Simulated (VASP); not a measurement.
# MgSe: forms and broadenings of the independent-particle spectrum

MgSe, Fm-3m (no. 225), 2 atoms in the cell. PBE, independent-particle dielectric function; PAW potentials Se, Mg (PBE set).

## Input

INCAR.step1:
```
SYSTEM = MgSe
PREC = Accurate
ENCUT = 250
ISMEAR = 0
SIGMA = 0.02
EDIFF = 1E-8
LASPH = .True.
KPAR = 4
LWAVE = .False.
LCHARG = .False.
LEPSILON = .True.
```

INCAR.step2, as INCAR.step1 but for:
```
- LWAVE = .False.
- LEPSILON = .True.
+ LWAVE = .True.
+ NBANDS = 36
```

INCAR.step3:
```
SYSTEM = MgSe
PREC = Accurate
ENCUT = 250
ISMEAR = 0
SIGMA = 0.02
EDIFF = 1E-7
LASPH = .True.
KPAR = 4
LWAVE = .False.
LCHARG = .False.
LOPTICS = .True.
NBANDS = 36
NEDOS = 2000
CSHIFT = 0.1
ALGO = None
NELM = 1
ISTART = 1
```

INCAR.step4, as INCAR.step3 but for:
```
+ LNABLA = .True.
```

INCAR.step5, as INCAR.step4 but for:
```
- LNABLA = .True.
+ LPEAD = .True.
+ IPEAD = 2
```

INCAR.step6, as INCAR.step5 but for:
```
- IPEAD = 2
+ IPEAD = 3
```

INCAR.step7 changes the same tag again: IPEAD = 4.

INCAR.step8, as INCAR.step7 but for:
```
- CSHIFT = 0.1
- LPEAD = .True.
- IPEAD = 4
+ CSHIFT = 0.03
```

INCAR.step9, as INCAR.step8 but for:
```
- CSHIFT = 0.03
+ CSHIFT = 0.2
```

INCAR.step10 changes the same tag again: CSHIFT = 0.3.

INCAR.step11, as INCAR.step10 but for:
```
- ISMEAR = 0
- CSHIFT = 0.3
+ ISMEAR = -5
+ CSHIFT = 0.1
```

INCAR.step12, as INCAR.step11 but for:
```
- ISMEAR = -5
- SIGMA = 0.02
+ ISMEAR = 0
+ SIGMA = 0.2
```

INCAR.step13, as INCAR.step12 but for:
```
- SIGMA = 0.2
+ SIGMA = 0.02
+ OMEGAMAX = 12
```

INCAR.step14, as INCAR.step13 but for:
```
- OMEGAMAX = 12
+ OMEGAMAX = 60
```

KPOINTS:
```
k-points
0
Gamma
  12 12 12
```

POSCAR:
```
MgSe
1.0
    0.0000000000      2.7255000000      2.7255000000
    2.7255000000      0.0000000000      2.7255000000
    2.7255000000      2.7255000000      0.0000000000
Se Mg
1 1
Direct
    0.5000000000      0.5000000000      0.5000000000
    0.0000000000      0.0000000000      0.0000000000
```

Commands (each step's output is kept before the next begins):
```
cat potpaw_PBE.64/Se/POTCAR potpaw_PBE.64/Mg/POTCAR > POTCAR
cp INCAR.step1 INCAR
mpirun -np 4 vasp_std > vasp.out
rm WAVECAR CHG
cp INCAR.step2 INCAR
mpirun -np 4 vasp_std > vasp.out
cp INCAR.step3 INCAR
mpirun -np 4 vasp_std > vasp.out
cp INCAR.step4 INCAR
mpirun -np 4 vasp_std > vasp.out
cp INCAR.step5 INCAR
mpirun -np 4 vasp_std > vasp.out
cp INCAR.step6 INCAR
mpirun -np 4 vasp_std > vasp.out
cp INCAR.step7 INCAR
mpirun -np 4 vasp_std > vasp.out
cp INCAR.step8 INCAR
mpirun -np 4 vasp_std > vasp.out
cp INCAR.step9 INCAR
mpirun -np 4 vasp_std > vasp.out
cp INCAR.step10 INCAR
mpirun -np 4 vasp_std > vasp.out
cp INCAR.step11 INCAR
mpirun -np 4 vasp_std > vasp.out
cp INCAR.step12 INCAR
mpirun -np 4 vasp_std > vasp.out
cp INCAR.step13 INCAR
mpirun -np 4 vasp_std > vasp.out
cp INCAR.step14 INCAR
mpirun -np 4 vasp_std > vasp.out
```

## Result

- Direct gap on the mesh (eV): 2.60
- Gap on the mesh (eV): 1.80
- Bands: 36

One ground state, settings moved in the last step alone:

| Settings | ε at zero frequency | Mean energy of the absorption, weighted by Im ε (eV) | Time (s) |
|---|---|---|---|
| longitudinal form, CSHIFT 0.1 | 7.09 | 6.37 | 4 |
| transversal form (LNABLA) | 7.14 | 6.38 | 4 |
| finite differences (LPEAD), order 2 | 7.07 | 6.39 | 4 |
| finite differences (LPEAD), order 3 | 7.08 | 6.38 | 5 |
| finite differences (LPEAD), order 4 | 7.08 | 6.37 | 7 |
| CSHIFT 0.2 | 7.08 | 6.37 | 3 |
| CSHIFT 0.3 | 7.07 | 6.37 | 4 |
| tetrahedron method | 6.98 | 6.45 | 3 |
| SIGMA 0.2 | 7.09 | 6.37 | 4 |
| OMEGAMAX 12, which cuts the spectrum short | 6.95 | 6.36 | 2 |
| OMEGAMAX 60 | 7.09 | 6.37 | 3 |

The mean energy covers the spectrum up to 12 eV.

On the same mesh, density-functional perturbation theory with local fields gives ε = 6.54.

VASP 6.6.1 took 134 s on 4 cores (Intel Xeon Platinum 8259CL @ 2.50GHz (Skylake/Cascade Lake)), a shared host.
